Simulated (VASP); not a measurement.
# Hg4Pt (Im-3m) in VASP: notebook, part 2 of 2

VASP 6.6.1.

### Step 4. Single point, PBEsol (22.73 Å³/atom)

This run uses another cell than the first one, of 22.73 Å³/atom.

INCAR

```
SYSTEM = Hg4Pt
PREC     = Accurate       ! precision mode
ENCUT    = 520            ! plane-wave cutoff, eV
EDIFF    = 1E-6           ! SCF threshold, eV
ISMEAR   = 0              ! smearing method
SIGMA    = 0.1            ! smearing width, eV
LREAL    = .False.        ! projectors in reciprocal space
LASPH    = .True.         ! aspherical terms in the spheres
NELM     = 80             ! most SCF steps
ALGO     = Fast           ! electronic algorithm
ISIF     = 2              ! what is computed and relaxed
LWAVE    = .False.        ! write WAVECAR
LCHARG   = .False.        ! write CHGCAR
GGA      = PS             ! functional
NBANDS   = 37             ! bands
```

KPOINTS

```
regular mesh
0
Gamma
  8 8 8
  0 0 0
```

POSCAR

```
Hg4Pt
1.0
   -3.0513314108      3.0513314108      3.0513314108
    3.0513314108     -3.0513314108      3.0513314108
    3.0513314108      3.0513314108     -3.0513314108
Hg Pt
4 1
Direct
    0.5000000000      0.5000000000      0.5000000000
    0.5000000000      0.0000000000      0.0000000000
    0.0000000000      0.0000000000      0.5000000000
    0.0000000000      0.5000000000      0.0000000000
    0.0000000000      0.0000000000      0.0000000000
```

Potentials or basis: VASP PAW PBE potentials, release 64 (Hg, Pt).

Started as:

```sh
cat potpaw_PBE.64/Hg/POTCAR potpaw_PBE.64/Pt/POTCAR > POTCAR
mpirun -np 1 vasp_std > vasp.out
```

OUTCAR:

```text
SYSTEM = Hg4Pt
   PREC = Accurate
   ENCUT = 520
   EDIFF = 1E-6
   ISMEAR = 0
   LREAL = .False.
   LASPH = .True.
   NELM = 80
   ISIF = 2
   GGA = PS

 ion  position               nearest neighbor table
   1  0.500  0.500  0.500-   5 2.64   5 2.64   4 3.05   2 3.05   2 3.05   4 3.05   3 3.05   3 3.05

   2  0.500  0.000  0.000-   5 2.64   5 2.64   4 3.05   1 3.05   1 3.05   3 3.05   3 3.05   4 3.05

   3  0.000  0.000  0.500-   5 2.64   5 2.64   4 3.05   1 3.05   2 3.05   4 3.05   2 3.05   1 3.05
[... 1168 lines left out ...]
  --------------------------------------------------------------------------------------
  -------------------------------------------------------------------------------------
  Total        4.8132792      4.8132792      4.8132792      0.0000000      0.0000000      0.0000000
  in kB       67.8615077     67.8615077     67.8615077      0.0000000      0.0000000      0.0000000
  external PRESSURE =      67.8615077 kB  Pullay stress =       0.0000000 kB

 VOLUME and BASIS-vectors are now :
 -----------------------------------------------------------------------------
  energy-cutoff  :      520.00
  volume of cell :      113.64
      direct lattice vectors                 reciprocal lattice vectors
    -3.051331411  3.051331411  3.051331411     0.000000000  0.163862895  0.163862895
     3.051331411 -3.051331411  3.051331411     0.163862895  0.000000000  0.163862895
     3.051331411  3.051331411 -3.051331411     0.163862895  0.163862895  0.000000000

 POSITION                                       TOTAL-FORCE (eV/Angst)
 -----------------------------------------------------------------------------------
      1.52567      1.52567      1.52567        -0.000000     -0.000000      0.000000
     -1.52567      1.52567      1.52567         0.000000     -0.000000      0.000000
      1.52567      1.52567     -1.52567        -0.000000      0.000000     -0.000000
      1.52567     -1.52567      1.52567        -0.000000     -0.000000     -0.000000
      0.00000      0.00000      0.00000         0.000000     -0.000000     -0.000000
 -----------------------------------------------------------------------------------
    total drift:                                0.000000     -0.000000      0.000000

  FREE ENERGIE OF THE ION-ELECTRON SYSTEM (eV)
  ---------------------------------------------------
  free  energy   TOTEN  =        -9.6554243925 eV

  energy  without entropy=       -9.6496158351  energy(sigma->0) =       -9.65252011
```

OSZICAR:

```text
N       E                     dE             d eps       ncg     rms          rms(c)
DAV:   1     0.481456608113E+03    0.48146E+03   -0.29516E+04  2154   0.152E+03
DAV:   2     0.657566350099E+01   -0.47488E+03   -0.45700E+03  2256   0.398E+02
DAV:   3    -0.102788893781E+02   -0.16855E+02   -0.16685E+02  2396   0.807E+01
DAV:   4    -0.103955157444E+02   -0.11663E+00   -0.11657E+00  2287   0.581E+00
DAV:   5    -0.103965208394E+02   -0.10051E-02   -0.10051E-02  2357   0.556E-01    0.164E+01
RMM:   6    -0.979395443411E+01    0.60257E+00   -0.99842E-01  2149   0.636E+00    0.106E+01
RMM:   7    -0.966258045180E+01    0.13137E+00   -0.47679E-01  2168   0.350E+00    0.254E+00
RMM:   8    -0.965699467046E+01    0.55858E-02   -0.49492E-02  2248   0.162E+00    0.374E-01
RMM:   9    -0.965550327193E+01    0.14914E-02   -0.44455E-03  2252   0.331E-01    0.215E-01
RMM:  10    -0.965541068354E+01    0.92588E-04   -0.67356E-04  2319   0.131E-01    0.480E-02
RMM:  11    -0.965542451515E+01   -0.13832E-04   -0.10723E-04  2351   0.534E-02    0.260E-02
RMM:  12    -0.965542424132E+01    0.27383E-06   -0.14207E-05  1984   0.184E-02    0.653E-03
RMM:  13    -0.965542439247E+01   -0.15115E-06   -0.35844E-06  1565   0.915E-03
   1 F= -.96554244E+01 E0= -.96525201E+01  d E =-.580856E-02
```

stdout:

```text
POSCAR found type information on POSCAR HgPt
 POSCAR found :  2 types and       5 ions
 scaLAPACK will be used
 -----------------------------------------------------------------------------
|                                                                             |
|                                                                             |
|     You enforced a specific xc type in the INCAR file but a different       |
|     I HOPE YOU KNOW WHAT YOU ARE DOING!                                     |
|                                                                             |
 -----------------------------------------------------------------------------

 LDA part: xc-table for (Slater+PW92), standard interpolation
 POSCAR, INCAR and KPOINTS ok, starting setup
 FFT: planning ... GRIDC
 FFT: planning ... GRID_SOFT
 FFT: planning ... GRID
 WAVECAR not read
 entering main loop
```

Wall time 50 s (1 thread of Intel Xeon 6975P-C (Granite Rapids), shared host); peak memory 0.29 GiB.

Results:

| Property | Result |
| --- | --- |
| Free energy | -9.6554 eV |
| Pressure | 6.8 GPa |
| Band gap on the k mesh | zero (bands 29 and 30 overlap by 0.69 eV) |

Levels at points of the mesh, in eV from the Fermi level:
| k point | band 26 | band 27 | band 28 | band 29 | band 30 | band 31 | band 32 | band 33 |
| --- | --- | --- | --- | --- | --- | --- | --- | --- |
| (0.00, 0.00, 0.00) | -2.24 | -0.10 | -0.10 | -0.10 | 1.00 | 1.00 | 1.00 | 2.09 |
| (0.50, 0.00, 0.00) | -2.67 | -2.57 | -2.39 | 0.07 | 0.89 | 1.33 | 3.67 | 4.68 |
| (0.50, 0.50, 0.50) | -3.94 | -3.49 | -3.49 | -3.49 | -0.56 | -0.56 | 3.34 | 5.36 |

Caveat: the cell stands under pressure; the PAW data sets were made with another functional, which shifts forces and pressure a little; spin-orbit coupling is left out, which moves the levels of the heavy elements.

### Step 5. Single point, PBEsol (23.45 Å³/atom)

This run uses another cell than the first one, of 23.45 Å³/atom.

Edit INCAR of step 4 so:

```diff
@@ -8,3 +8,3 @@
 LASPH    = .True.         ! aspherical terms in the spheres
-NELM     = 80             ! most SCF steps
+NELM     = 100            ! most SCF steps
 ALGO     = Fast           ! electronic algorithm
```

KPOINTS

```
Automatic mesh
0
Gamma
  8 8 8
  0 0 0
```

Edit POSCAR of step 4 so:

```diff
@@ -2,5 +2,5 @@
 1.0
-   -3.0513314108      3.0513314108      3.0513314108
-    3.0513314108     -3.0513314108      3.0513314108
-    3.0513314108      3.0513314108     -3.0513314108
+   -3.0834530493      3.0834530493      3.0834530493
+    3.0834530493     -3.0834530493      3.0834530493
+    3.0834530493      3.0834530493     -3.0834530493
 Hg Pt
```

Potentials or basis: VASP PAW PBE potentials, release 64 (Hg, Pt).

Started as:

```sh
cat potpaw_PBE.64/Hg/POTCAR potpaw_PBE.64/Pt/POTCAR > POTCAR
mpirun -np 1 vasp_std > vasp.out
```

OUTCAR:

```text
SYSTEM = Hg4Pt
   PREC = Accurate
   ENCUT = 520
   EDIFF = 1E-6
   ISMEAR = 0
   LREAL = .False.
   LASPH = .True.
   NELM = 100
   ISIF = 2
   GGA = PS

 ion  position               nearest neighbor table
   1  0.500  0.500  0.500-   5 2.67   5 2.67   4 3.08   2 3.08   2 3.08   4 3.08   3 3.08   3 3.08

   2  0.500  0.000  0.000-   5 2.67   5 2.67   4 3.08   1 3.08   1 3.08   3 3.08   3 3.08   4 3.08

   3  0.000  0.000  0.500-   5 2.67   5 2.67   4 3.08   1 3.08   2 3.08   4 3.08   2 3.08   1 3.08

   4  0.000  0.500  0.000-   5 2.67   5 2.67   3 3.08   1 3.08   2 3.08   3 3.08   1 3.08   2 3.08

   5  0.000  0.000  0.000-   1 2.67   2 2.67   3 2.67   4 2.67   3 2.67   4 2.67   2 2.67   1 2.67

  LATTYP: Found a body centered cubic cell.
 ALAT       =     6.1669060986

  Lattice vectors:

 A1 = (  -3.0834530493,   3.0834530493,   3.0834530493)
 A2 = (   3.0834530493,  -3.0834530493,   3.0834530493)
 A3 = (   3.0834530493,   3.0834530493,  -3.0834530493)

Analysis of symmetry for initial positions (statically):
[... 178 lines left out ...]
  energy without entropy =       -9.76550417  energy(sigma->0) =       -9.76846390

 E-fermi :   3.3806     XC(G=0): -10.8413

 val. band max:        3.3041476156   @ k =   0.5000   0.5000   0.3750
 cond. band min:       3.4152105720   @ k =   0.1250   0.0000   0.0000
 fundamental gap:      0.1110629564
 Fermi energy:         3.3805648498

 k-point     1 :       0.0000    0.0000    0.0000
  band No.  band energies     occupation
      1      -6.4001      2.00000
      2      -5.0570      2.00000
      3      -5.0570      2.00000
      4      -4.9717      2.00000
      5      -4.9717      2.00000
      6      -4.9717      2.00000
[... 949 lines left out ...]
     36      11.5057      0.00000
     37      11.7011      0.00000

 [... further k-points ...]

------------------------ aborting loop because EDIFF is reached ----------------------------------------

  FORCE on cell =-STRESS in cart. coord.  units (eV):
  Direction    XX          YY          ZZ          XY          YZ          ZX
  --------------------------------------------------------------------------------------
  -------------------------------------------------------------------------------------
  Total        2.4384696      2.4384696      2.4384696      0.0000000      0.0000000     -0.0000000
  in kB       33.3162356     33.3162356     33.3162356      0.0000000      0.0000000     -0.0000000
  external PRESSURE =      33.3162356 kB  Pullay stress =       0.0000000 kB

 VOLUME and BASIS-vectors are now :
 -----------------------------------------------------------------------------
  energy-cutoff  :      520.00
  volume of cell :      117.27
      direct lattice vectors                 reciprocal lattice vectors
    -3.083453049  3.083453049  3.083453049     0.000000000  0.162155866  0.162155866
     3.083453049 -3.083453049  3.083453049     0.162155866  0.000000000  0.162155866
     3.083453049  3.083453049 -3.083453049     0.162155866  0.162155866  0.000000000

 POSITION                                       TOTAL-FORCE (eV/Angst)
 -----------------------------------------------------------------------------------
      1.54173      1.54173      1.54173        -0.000000     -0.000000     -0.000000
     -1.54173      1.54173      1.54173        -0.000000     -0.000000     -0.000000
      1.54173      1.54173     -1.54173         0.000000      0.000000      0.000000
      1.54173     -1.54173      1.54173         0.000000     -0.000000     -0.000000
      0.00000      0.00000      0.00000         0.000000     -0.000000     -0.000000
 -----------------------------------------------------------------------------------
    total drift:                                0.000000     -0.000000      0.000000

  FREE ENERGIE OF THE ION-ELECTRON SYSTEM (eV)
  ---------------------------------------------------
  free  energy   TOTEN  =        -9.7714236213 eV

  energy  without entropy=       -9.7655041713  energy(sigma->0) =       -9.76846390
```

stdout:

```text
POSCAR found type information on POSCAR HgPt
 POSCAR found :  2 types and       5 ions
 scaLAPACK will be used
 -----------------------------------------------------------------------------
|                                                                             |
|                                                                             |
|     You enforced a specific xc type in the INCAR file but a different       |
|     I HOPE YOU KNOW WHAT YOU ARE DOING!                                     |
|                                                                             |
 -----------------------------------------------------------------------------

 LDA part: xc-table for (Slater+PW92), standard interpolation
 POSCAR, INCAR and KPOINTS ok, starting setup
 FFT: planning ... GRIDC
 FFT: planning ... GRID_SOFT
 FFT: planning ... GRID
 WAVECAR not read
 entering main loop
```

Run time: 54 s. Hardware: 1 thread of Intel Xeon 6975P-C (Granite Rapids), shared host; peak memory 0.3 GiB.

Results:

```yaml
Free_energy: -9.7714 eV
Pressure: 3.3 GPa
Band_gap_on_the_k_mesh: zero (bands 29 and 30 overlap by 0.67 eV)
```

Levels at points of the mesh, in eV from the Fermi level:
```
           k point  band 26  band 27  band 28  band 29  band 30  band 31  band 32  band 33
(0.00, 0.00, 0.00)    -2.26    -0.09    -0.09    -0.09     1.01     1.01     1.01     1.86
(0.50, 0.00, 0.00)    -2.66    -2.57    -2.46     0.07     0.73     1.24     3.56     4.55
(0.50, 0.50, 0.50)    -3.85    -3.56    -3.56    -3.56    -0.54    -0.54     3.03     5.21
```

Caveat: the cell stands under pressure; the PAW data sets were made with another functional, which shifts forces and pressure a little; spin-orbit coupling is left out, which moves the levels of the heavy elements.

### Step 6. Single point, PBEsol

This run uses another cell than the first one, of 24.18 Å³/atom.

INCAR

```
SYSTEM = Hg4Pt
PREC = Accurate
ENCUT = 520
EDIFF = 1E-6
ISMEAR = 0
SIGMA = 0.1
LREAL = .False.
LASPH = .True.
NELM = 60
ALGO = Fast
ISIF = 2
LWAVE = .False.
LCHARG = .False.
GGA = PS
NBANDS = 37
```

KPOINTS

```
regular mesh
0
Gamma
  8 8 8
  0 0 0
```

Edit POSCAR of step 5 so:

```diff
@@ -2,5 +2,5 @@
 1.0
-   -3.0834530493      3.0834530493      3.0834530493
-    3.0834530493     -3.0834530493      3.0834530493
-    3.0834530493      3.0834530493     -3.0834530493
+   -3.1149190292      3.1149190292      3.1149190292
+    3.1149190292     -3.1149190292      3.1149190292
+    3.1149190292      3.1149190292     -3.1149190292
 Hg Pt
```

Potentials or basis: VASP PAW PBE potentials, release 64 (Hg, Pt).

Started as:

```sh
cat potpaw_PBE.64/Hg/POTCAR potpaw_PBE.64/Pt/POTCAR > POTCAR
mpirun -np 1 vasp_std > vasp.out
```

It took 53 s on 1 thread of Intel Xeon 6975P-C (Granite Rapids), shared host; peak memory 0.3 GiB.

It converged, with:

| Property | Result |
| --- | --- |
| Free energy | -9.8164 eV |
| Pressure | 0.5 GPa |
| Band gap on the k mesh | zero (bands 29 and 30 overlap by 0.64 eV) |

Levels at points of the mesh, in eV from the Fermi level:
| k point | band 25 | band 26 | band 27 | band 28 | band 29 | band 30 | band 31 | band 32 | band 33 | band 34 |
| --- | --- | --- | --- | --- | --- | --- | --- | --- | --- | --- |
| (0.00, 0.00, 0.00) | -2.27 | -2.27 | -0.08 | -0.08 | -0.08 | 1.02 | 1.02 | 1.02 | 1.64 | 1.64 |
| (0.50, 0.00, 0.00) | -3.27 | -2.65 | -2.57 | -2.52 | 0.07 | 0.59 | 1.15 | 3.45 | 4.42 | 4.50 |
| (0.50, 0.50, 0.50) | -3.77 | -3.77 | -3.63 | -3.63 | -3.63 | -0.52 | -0.52 | 2.74 | 5.08 | 5.08 |

Caveat: the PAW data sets were made with another functional, which shifts forces and pressure a little; spin-orbit coupling is left out, which moves the levels of the heavy elements.

### Step 7. The runs side by side

```csv
cell,gap on the mesh (eV),pressure (GPa)
"a = 5.170 Å, angles 109.5°, 5 atoms",none,16.2
"a = 5.228 Å, angles 109.5°, 5 atoms",none,11.0
"a = 5.285 Å, angles 109.5°, 5 atoms",none,6.8
"a = 5.341 Å, angles 109.5°, 5 atoms",none,3.3
"a = 5.395 Å, angles 109.5°, 5 atoms",none,0.5
```

Alike in all rows: task single point; level PBEsol; potentials or basis VASP PAW PBE potentials, release 64 (Hg, Pt); no spin polarisation; k mesh 8 × 8 × 8; cutoff (eV) 520; smearing gaussian 0.1 eV.

Caveats: the PAW data sets were made with another functional, which shifts forces and pressure a little; spin-orbit coupling is left out, which moves the levels of the heavy elements; the cell stands under pressure (at least some runs).

Total energies depend on the potentials used, so only differences within one code and one set of settings carry meaning.

The gap in the log of VASP goes by the Fermi energy; the results here count the filled bands.